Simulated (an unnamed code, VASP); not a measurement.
# AlH3 (Fd-3m): VASP beside the unnamed code, part 2 of 3

One calculation is typed for both programs; each brings its own data sets. How far apart do they land? Of the first pair: The cell is taken from a series of runs on this material, whose earlier steps may have relaxed, scaled, displaced or heated it; both programs get it as it stands.

VASP 6.6.1 and the unnamed code.

So far. Step 2 (VASP: single point, PBEsol, pair 1): The run ends at a pressure of -0.48 GPa, with forces up to 0.0057 eV/Å.

## (5) VASP: single point, PBEsol, pair 2

Level of this step: PBEsol; plane waves and PAW (Al, H) (VASP).

With cell and atoms fixed, the geometry can't cause a difference; cores, projectors, grids and the points listed under the comparison can. This pair takes another cell of the material, with 64 atoms against 16 for the pair before.

INCAR reads:

```
SYSTEM = AlH3
PREC = Accurate
ENCUT = 400
EDIFF = 1E-06
NELM = 120
ISMEAR = -1
SIGMA = 0.01
LREAL = Auto
ALGO = Normal
GGA = PS
NBANDS = 96
LORBIT = 11
LWAVE = .FALSE.
LCHARG = .FALSE.
ISIF = 2
ISYM = 2
LASPH = .TRUE.
GGA_COMPAT = .FALSE.
EFERMI = MIDGAP
NCORE = 2
```

POSCAR reads:

```
AlH3
1.0
    9.0210275710      0.0000000000      0.0000000000
    0.0000000000      9.0210275710      0.0000000000
    0.0000000000      0.0000000000      9.0210275710
Al H
16 48
Direct
    0.1250000000      0.3750000000      0.8750000000
    0.1250000000      0.8750000000      0.3750000000
    0.6250000000      0.3750000000      0.3750000000
    0.6250000000      0.8750000000      0.8750000000
    0.3750000000      0.1250000000      0.8750000000
    0.3750000000      0.6250000000      0.3750000000
    0.8750000000      0.1250000000      0.3750000000
    0.8750000000      0.6250000000      0.8750000000
    0.3750000000      0.3750000000      0.6250000000
    0.3750000000      0.8750000000      0.1250000000
    0.8750000000      0.3750000000      0.1250000000
    0.8750000000      0.8750000000      0.6250000000
    0.1250000000      0.1250000000      0.6250000000
    0.1250000000      0.6250000000      0.1250000000
    0.6250000000      0.1250000000      0.1250000000
    0.6250000000      0.6250000000      0.6250000000
    0.0000000000      0.0000000000      0.3032992828
    0.0000000000      0.5000000000      0.8032992828
    0.5000000000      0.0000000000      0.8032992828
    0.5000000000      0.5000000000      0.3032992828
    0.0000000000      0.0000000000      0.6967007172
    0.0000000000      0.5000000000      0.1967007172
    0.5000000000      0.0000000000      0.1967007172
    0.5000000000      0.5000000000      0.6967007172
    0.0000000000      0.3032992828      0.0000000000
    0.0000000000      0.8032992828      0.5000000000
    0.5000000000      0.3032992828      0.5000000000
    0.5000000000      0.8032992828      0.0000000000
    0.0000000000      0.1967007172      0.5000000000
    0.0000000000      0.6967007172      0.0000000000
    0.5000000000      0.1967007172      0.0000000000
    0.5000000000      0.6967007172      0.5000000000
    0.3032992828      0.0000000000      0.0000000000
    0.3032992828      0.5000000000      0.5000000000
    0.8032992828      0.0000000000      0.5000000000
    0.8032992828      0.5000000000      0.0000000000
    0.1967007172      0.0000000000      0.5000000000
    0.1967007172      0.5000000000      0.0000000000
    0.6967007172      0.0000000000      0.0000000000
    0.6967007172      0.5000000000      0.5000000000
    0.2500000000      0.2500000000      0.9467007172
    0.2500000000      0.7500000000      0.4467007172
    0.7500000000      0.2500000000      0.4467007172
    0.7500000000      0.7500000000      0.9467007172
    0.2500000000      0.2500000000      0.5532992828
    0.2500000000      0.7500000000      0.0532992828
    0.7500000000      0.2500000000      0.0532992828
    0.7500000000      0.7500000000      0.5532992828
    0.2500000000      0.4467007172      0.7500000000
    0.2500000000      0.9467007172      0.2500000000
    0.7500000000      0.4467007172      0.2500000000
    0.7500000000      0.9467007172      0.7500000000
    0.2500000000      0.0532992828      0.7500000000
    0.2500000000      0.5532992828      0.2500000000
    0.7500000000      0.0532992828      0.2500000000
    0.7500000000      0.5532992828      0.7500000000
    0.4467007172      0.2500000000      0.7500000000
    0.4467007172      0.7500000000      0.2500000000
    0.9467007172      0.2500000000      0.2500000000
    0.9467007172      0.7500000000      0.7500000000
    0.0532992828      0.2500000000      0.7500000000
    0.0532992828      0.7500000000      0.2500000000
    0.5532992828      0.2500000000      0.2500000000
    0.5532992828      0.7500000000      0.7500000000
```

KPOINTS reads:

```
Points of the shifted mesh
1
Reciprocal
 0.2500000000  0.2500000000  0.2500000000 1
```

Potentials, in the order of the species: Al and H (PBE family, release 64).

The run is started by

```sh
> mpirun -np 8 vasp_std
```

Numbers of over 12 decimals in the logs are rounded to 6 here.

Log:

```text
[banner, memory and clock lines left out]
running    8 mpi-ranks, on    1 nodes
[...]
[... a notice as in an earlier step ...]

 LDA part: xc-table for (Slater+PW92), standard interpolation
 POSCAR, INCAR and KPOINTS ok, starting setup
[...]
entering main loop
       N       E                     dE             d eps       ncg     rms          rms(c)
DAV:   1     0.794579781143E+02    0.79458E+02   -0.28533E+04   192   0.641E+02
DAV:   2    -0.213960687966E+03   -0.29342E+03   -0.27407E+03   232   0.125E+02
DAV:   3    -0.234867013528E+03   -0.20906E+02   -0.20734E+02   240   0.334E+01
DAV:   4    -0.235246269010E+03   -0.37926E+00   -0.37907E+00   248   0.482E+00
[...]
DAV:  13    -0.223142091478E+03   -0.30749E-05   -0.53964E-06   232   0.579E-03    0.569E-03
DAV:  14    -0.223142092858E+03   -0.13794E-05   -0.82707E-07   168   0.280E-03    0.207E-03
DAV:  15    -0.223142093435E+03   -0.57690E-06   -0.24604E-07   152   0.165E-03
   1 F= -.22314209E+03 E0= -.22314209E+03  d E =0.000000E+00
```

OUTCAR, selected parts (step 5):

```text
  Total       -2.2356623     -2.2356623     -2.2356623      0.0000000      0.0000000      0.0000000
  in kB       -4.8792016     -4.8792016     -4.8792016      0.0000000      0.0000000      0.0000000
  external PRESSURE =      -4.8792016 kB  Pullay stress =       0.0000000 kB

 POSITION                                       TOTAL-FORCE (eV/Angst)
 -----------------------------------------------------------------------------------
      1.12763      3.38289      7.89340         0.000000     -0.000000      0.000000
      1.12763      7.89340      3.38289         0.000000     -0.000000      0.000000
      5.63814      3.38289      3.38289         0.000000     -0.000000      0.000000
      5.63814      7.89340      7.89340         0.000000     -0.000000      0.000000
      3.38289      1.12763      7.89340         0.000000     -0.000000      0.000000
      3.38289      5.63814      3.38289         0.000000     -0.000000      0.000000
      7.89340      1.12763      3.38289         0.000000     -0.000000      0.000000
      7.89340      5.63814      7.89340         0.000000     -0.000000      0.000000
      3.38289      3.38289      5.63814         0.000000     -0.000000      0.000000
      3.38289      7.89340      1.12763         0.000000     -0.000000      0.000000
      7.89340      3.38289      1.12763         0.000000     -0.000000      0.000000
      7.89340      7.89340      5.63814         0.000000     -0.000000      0.000000
      1.12763      1.12763      5.63814         0.000000     -0.000000      0.000000
      1.12763      5.63814      1.12763         0.000000     -0.000000      0.000000
[...]
-----------------------------------------------------------------------------------
    total drift:                               -0.000000     -0.000000      0.000000

  FREE ENERGIE OF THE ION-ELECTRON SYSTEM (eV)
  ---------------------------------------------------
  free  energy   TOTEN  =      -223.1420934347 eV

  energy  without entropy=     -223.1420934347  energy(sigma->0) =     -223.14209343

[... 1 further part left out ...]
```

The run ends at a pressure of -0.49 GPa, with forces up to 0.0077 eV/Å.

## (6) the unnamed code: single point, PBEsol, pair 2

The same cell, functional, mesh and smearing now go to the unnamed code.

The cell is taken from a series of runs on this material, whose earlier steps may have relaxed, scaled, displaced or heated it; both programs get it as it stands.

input.yaml reads:

```yaml
crystal:
  lattice:
    - [9.021027571, 0.0, 0.0]
    - [0.0, 9.021027571, 0.0]
    - [0.0, 0.0, 9.021027571]
  atoms:
    - { symbol: Al, position: [0.125, 0.375, 0.875] }
    - { symbol: Al, position: [0.125, 0.875, 0.375] }
    - { symbol: Al, position: [0.625, 0.375, 0.375] }
    - { symbol: Al, position: [0.625, 0.875, 0.875] }
    - { symbol: Al, position: [0.375, 0.125, 0.875] }
    - { symbol: Al, position: [0.375, 0.625, 0.375] }
    - { symbol: Al, position: [0.875, 0.125, 0.375] }
    - { symbol: Al, position: [0.875, 0.625, 0.875] }
    - { symbol: Al, position: [0.375, 0.375, 0.625] }
    - { symbol: Al, position: [0.375, 0.875, 0.125] }
    - { symbol: Al, position: [0.875, 0.375, 0.125] }
    - { symbol: Al, position: [0.875, 0.875, 0.625] }
    - { symbol: Al, position: [0.125, 0.125, 0.625] }
    - { symbol: Al, position: [0.125, 0.625, 0.125] }
    - { symbol: Al, position: [0.625, 0.125, 0.125] }
    - { symbol: Al, position: [0.625, 0.625, 0.625] }
    - { symbol: H, position: [0.0, 0.0, 0.3032992828] }
    - { symbol: H, position: [0.0, 0.5, 0.8032992828] }
    - { symbol: H, position: [0.5, 0.0, 0.8032992828] }
    - { symbol: H, position: [0.5, 0.5, 0.3032992828] }
    - { symbol: H, position: [0.0, 0.0, 0.6967007172] }
    - { symbol: H, position: [0.0, 0.5, 0.1967007172] }
    - { symbol: H, position: [0.5, 0.0, 0.1967007172] }
    - { symbol: H, position: [0.5, 0.5, 0.6967007172] }
    - { symbol: H, position: [0.0, 0.3032992828, 0.0] }
    - { symbol: H, position: [0.0, 0.8032992828, 0.5] }
    - { symbol: H, position: [0.5, 0.3032992828, 0.5] }
    - { symbol: H, position: [0.5, 0.8032992828, 0.0] }
    - { symbol: H, position: [0.0, 0.1967007172, 0.5] }
    - { symbol: H, position: [0.0, 0.6967007172, 0.0] }
    - { symbol: H, position: [0.5, 0.1967007172, 0.0] }
    - { symbol: H, position: [0.5, 0.6967007172, 0.5] }
    - { symbol: H, position: [0.3032992828, 0.0, 0.0] }
    - { symbol: H, position: [0.3032992828, 0.5, 0.5] }
    - { symbol: H, position: [0.8032992828, 0.0, 0.5] }
    - { symbol: H, position: [0.8032992828, 0.5, 0.0] }
    - { symbol: H, position: [0.1967007172, 0.0, 0.5] }
    - { symbol: H, position: [0.1967007172, 0.5, 0.0] }
    - { symbol: H, position: [0.6967007172, 0.0, 0.0] }
    - { symbol: H, position: [0.6967007172, 0.5, 0.5] }
    - { symbol: H, position: [0.25, 0.25, 0.9467007172] }
    - { symbol: H, position: [0.25, 0.75, 0.4467007172] }
    - { symbol: H, position: [0.75, 0.25, 0.4467007172] }
    - { symbol: H, position: [0.75, 0.75, 0.9467007172] }
    - { symbol: H, position: [0.25, 0.25, 0.5532992828] }
    - { symbol: H, position: [0.25, 0.75, 0.0532992828] }
    - { symbol: H, position: [0.75, 0.25, 0.0532992828] }
    - { symbol: H, position: [0.75, 0.75, 0.5532992828] }
    - { symbol: H, position: [0.25, 0.4467007172, 0.75] }
    - { symbol: H, position: [0.25, 0.9467007172, 0.25] }
    - { symbol: H, position: [0.75, 0.4467007172, 0.25] }
    - { symbol: H, position: [0.75, 0.9467007172, 0.75] }
    - { symbol: H, position: [0.25, 0.0532992828, 0.75] }
    - { symbol: H, position: [0.25, 0.5532992828, 0.25] }
    - { symbol: H, position: [0.75, 0.0532992828, 0.25] }
    - { symbol: H, position: [0.75, 0.5532992828, 0.75] }
    - { symbol: H, position: [0.4467007172, 0.25, 0.75] }
    - { symbol: H, position: [0.4467007172, 0.75, 0.25] }
    - { symbol: H, position: [0.9467007172, 0.25, 0.25] }
    - { symbol: H, position: [0.9467007172, 0.75, 0.75] }
    - { symbol: H, position: [0.0532992828, 0.25, 0.75] }
    - { symbol: H, position: [0.0532992828, 0.75, 0.25] }
    - { symbol: H, position: [0.5532992828, 0.25, 0.25] }
    - { symbol: H, position: [0.5532992828, 0.75, 0.75] }
basis:
  ecutwfc: 420
  xc_grid: 2
hamiltonian:
  xc: pbesol
kpoints:
  mp_grid: { grid: [1, 1, 1], shift: [0.25, 0.25, 0.25] }
scf:
  occupations: { method: fermi_dirac, width: 0.01 }
  max_iter: 80
```

The run is started by

```sh
> dft run input.yaml --threads 4 --pin off --max-ram 7536MiB --backend cpu --events-out ev --progress --plain --runs-dir out
```

Log:

```text
[...]
Crystal: 64 atoms, lattice volume = 734.122 Å³
Basis set: ecut = 420 eV, 14363 PW (Γ), exchange–correlation on 128×128×128 points (8 copies of the dense FFT grid, shifted against one another)
Bands: 112, of which v1, the nominal top of the filled ones, is band 48 counted from 1 (47 counted from 0)
Symmetry: 48 space group operations
k-points: 1
[...]
SCF iter   1: F=—  HF=-9143.495350 eV  |F-HF|=—  |Δ(HF+E_count)|=         —  Δρ=7.64e-3  dr2=3.03e-1  ethr=1.77e-3  ⟨swp⟩=7.0  Hψ=620  notcnv=0  defer=16
[...]
SCF iter   6: F=-9143.413274 eV  HF=-9143.413274 eV  |F-HF|=1.36e-7  |Δ(HF+E_count)|=   6.14e-6  Δρ=4.40e-6  dr2=3.09e-7  ethr=7.65e-10  ⟨swp⟩=3.0  Hψ=156  notcnv=0
SCF 1 converged in 6 iterations: F = -9143.413274 eV  dr2 = 3.09e-7
[...]
SCF converged after 6 iterations
Free energy (F): -9143.413274 eV
[...]
Internal energy: -9143.413274 eV  (E = F + TS)
E sigma→0 (E₀):  -9143.413274 eV
Fermi energy:    1.318736 eV
[...]
```

Run time: 1.7 s. Hardware: 4 threads of Arm Neoverse V2, shared host; peak memory 0.8 GiB.

## (7) Differences

What differs besides the data sets and the points named for the pairs above, as far as they apply: the cutoff is 420 eV in the unnamed code and 400 eV in VASP (PREC = Accurate, projectors in real space). Total energies have different zeros and are not compared.

The two programs side by side:

| quantity | unnamed code | VASP | difference |
| --- | --- | --- | --- |
| gap on the k mesh (eV) | 3.865 | 3.864 | +0.001 |

A gap on the mesh is an upper bound, since the band edges may lie between its points.

## (8) the unnamed code: relaxation, PBEsol

The two programs are compared at the cell with which this relaxation starts, whose forces are those of its first step.

The structure compared here is the start of the unnamed-code relaxation; VASP solves that cell, so the two are compared at the walk's first step.

input.yaml reads:

```yaml
crystal:
  lattice:
    - [9.021027576, 0.0, 0.0]
    - [0.0, 9.021027576, 0.0]
    - [0.0, 0.0, 9.021027576]
  atoms:
    - { symbol: Al, position: [0.125, 0.375, 0.875] }
    - { symbol: Al, position: [0.125, 0.875, 0.375] }
    - { symbol: Al, position: [0.625, 0.375, 0.375] }
    - { symbol: Al, position: [0.625, 0.875, 0.875] }
    - { symbol: Al, position: [0.375, 0.125, 0.875] }
    - { symbol: Al, position: [0.375, 0.625, 0.375] }
    - { symbol: Al, position: [0.875, 0.125, 0.375] }
    - { symbol: Al, position: [0.875, 0.625, 0.875] }
    - { symbol: Al, position: [0.375, 0.375, 0.625] }
    - { symbol: Al, position: [0.375, 0.875, 0.125] }
    - { symbol: Al, position: [0.875, 0.375, 0.125] }
    - { symbol: Al, position: [0.875, 0.875, 0.625] }
    - { symbol: Al, position: [0.125, 0.125, 0.625] }
    - { symbol: Al, position: [0.125, 0.625, 0.125] }
    - { symbol: Al, position: [0.625, 0.125, 0.125] }
    - { symbol: Al, position: [0.625, 0.625, 0.625] }
    - { symbol: H, position: [0.0, 0.0, 0.3032992832] }
    - { symbol: H, position: [0.0, 0.5, 0.8032992832] }
    - { symbol: H, position: [0.5, 0.0, 0.8032992832] }
    - { symbol: H, position: [0.5, 0.5, 0.3032992832] }
    - { symbol: H, position: [0.0, 0.0, 0.6967007168] }
    - { symbol: H, position: [0.0, 0.5, 0.1967007168] }
    - { symbol: H, position: [0.5, 0.0, 0.1967007168] }
    - { symbol: H, position: [0.5, 0.5, 0.6967007168] }
    - { symbol: H, position: [0.0, 0.3032992832, 0.0] }
    - { symbol: H, position: [0.0, 0.8032992832, 0.5] }
    - { symbol: H, position: [0.5, 0.3032992832, 0.5] }
    - { symbol: H, position: [0.5, 0.8032992832, 0.0] }
    - { symbol: H, position: [0.0, 0.1967007168, 0.5] }
    - { symbol: H, position: [0.0, 0.6967007168, 0.0] }
    - { symbol: H, position: [0.5, 0.1967007168, 0.0] }
    - { symbol: H, position: [0.5, 0.6967007168, 0.5] }
    - { symbol: H, position: [0.3032992832, 0.0, 0.0] }
    - { symbol: H, position: [0.3032992832, 0.5, 0.5] }
    - { symbol: H, position: [0.8032992832, 0.0, 0.5] }
    - { symbol: H, position: [0.8032992832, 0.5, 0.0] }
    - { symbol: H, position: [0.1967007168, 0.0, 0.5] }
    - { symbol: H, position: [0.1967007168, 0.5, 0.0] }
    - { symbol: H, position: [0.6967007168, 0.0, 0.0] }
    - { symbol: H, position: [0.6967007168, 0.5, 0.5] }
    - { symbol: H, position: [0.25, 0.25, 0.9467007168] }
    - { symbol: H, position: [0.25, 0.75, 0.4467007168] }
    - { symbol: H, position: [0.75, 0.25, 0.4467007168] }
    - { symbol: H, position: [0.75, 0.75, 0.9467007168] }
    - { symbol: H, position: [0.25, 0.25, 0.5532992832] }
    - { symbol: H, position: [0.25, 0.75, 0.0532992832] }
    - { symbol: H, position: [0.75, 0.25, 0.0532992832] }
    - { symbol: H, position: [0.75, 0.75, 0.5532992832] }
    - { symbol: H, position: [0.25, 0.4467007168, 0.75] }
    - { symbol: H, position: [0.25, 0.9467007168, 0.25] }
    - { symbol: H, position: [0.75, 0.4467007168, 0.25] }
    - { symbol: H, position: [0.75, 0.9467007168, 0.75] }
    - { symbol: H, position: [0.25, 0.0532992832, 0.75] }
    - { symbol: H, position: [0.25, 0.5532992832, 0.25] }
    - { symbol: H, position: [0.75, 0.0532992832, 0.25] }
    - { symbol: H, position: [0.75, 0.5532992832, 0.75] }
    - { symbol: H, position: [0.4467007168, 0.25, 0.75] }
    - { symbol: H, position: [0.4467007168, 0.75, 0.25] }
    - { symbol: H, position: [0.9467007168, 0.25, 0.25] }
    - { symbol: H, position: [0.9467007168, 0.75, 0.75] }
    - { symbol: H, position: [0.0532992832, 0.25, 0.75] }
    - { symbol: H, position: [0.0532992832, 0.75, 0.25] }
    - { symbol: H, position: [0.5532992832, 0.25, 0.25] }
    - { symbol: H, position: [0.5532992832, 0.75, 0.75] }
basis:
  ecutwfc: 420
  xc_grid: 2
hamiltonian:
  xc: pbesol
kpoints:
  mp_grid: { grid: [1, 1, 1], shift: [0.25, 0.25, 0.25] }
scf:
  occupations: { method: fermi_dirac, width: 0.01 }
  max_iter: 80
output:
  forces: true
relax:
  f_tol: 0.01
  max_steps: 120
  random_displacement: { amplitude: 0.08, seed: 6881 }
checkpoint:
  write: "../pristine.rattled.run"
  compress: false
  write_wavefunctions: false
  write_every: 100000
```

Log:

```text
[...]
Crystal: 64 atoms, lattice volume = 734.122 Å³
Basis set: ecut = 420 eV, 14363 PW (Γ), exchange–correlation on 128×128×128 points (8 copies of the dense FFT grid, shifted against one another)
Bands: 112, of which v1, the nominal top of the filled ones, is band 48 counted from 1 (47 counted from 0)
Symmetry: 1 space group operations
k-points: 1
[...]
SCF iter   1: F=—  HF=-9141.941130 eV  |F-HF|=—  |Δ(HF+E_count)|=         —  Δρ=7.55e-3  dr2=3.09e-1  ethr=1.77e-3  ⟨swp⟩=6.0  Hψ=563  notcnv=0  defer=41
[...]
- { symbol: H, position: [0.500190, -1.905210609483336e-5, 0.801859] }
    - { symbol: H, position: [0.500077, 0.500370, 0.302118] }
    - { symbol: H, position: [5.338878971301453e-5, 5.1748008597313074e-5, 0.695440] }
    - { symbol: H, position: [-7.341472713217217e-5, 0.499614, 0.195864] }
    - { symbol: H, position: [0.499209, 0.000317834, 0.195263] }
    - { symbol: H, position: [0.500117, 0.499802, 0.695638] }
[...]
- { symbol: H, position: [0.052871, 0.250373, 0.748637] }
    - { symbol: H, position: [0.052916, 0.750049, 0.248841] }
    - { symbol: H, position: [0.552527, 0.250698, 0.248286] }
    - { symbol: H, position: [0.553265, 0.750224, 0.748771] }
```

It took 34 s on 4 threads of Arm Neoverse N1, shared host; peak memory 0.76 GiB.

(Continued in part 3 of 3.)

[Lines on the potential files, build, host, timing and source positions are cut from VASP's logs without a mark.]

[Logs are printed without paths, hosts, clocks, repeated set-up lines and the standing remarks that a program may print on its own settings, such as how far it seeks lower states.]

[Hosts, paths, dates, database ids (printed as entryN), source tags and the programs' standing remarks are cut or masked in the printed files.]

[VASP runs that did not converge can be left out without a line of their own.]
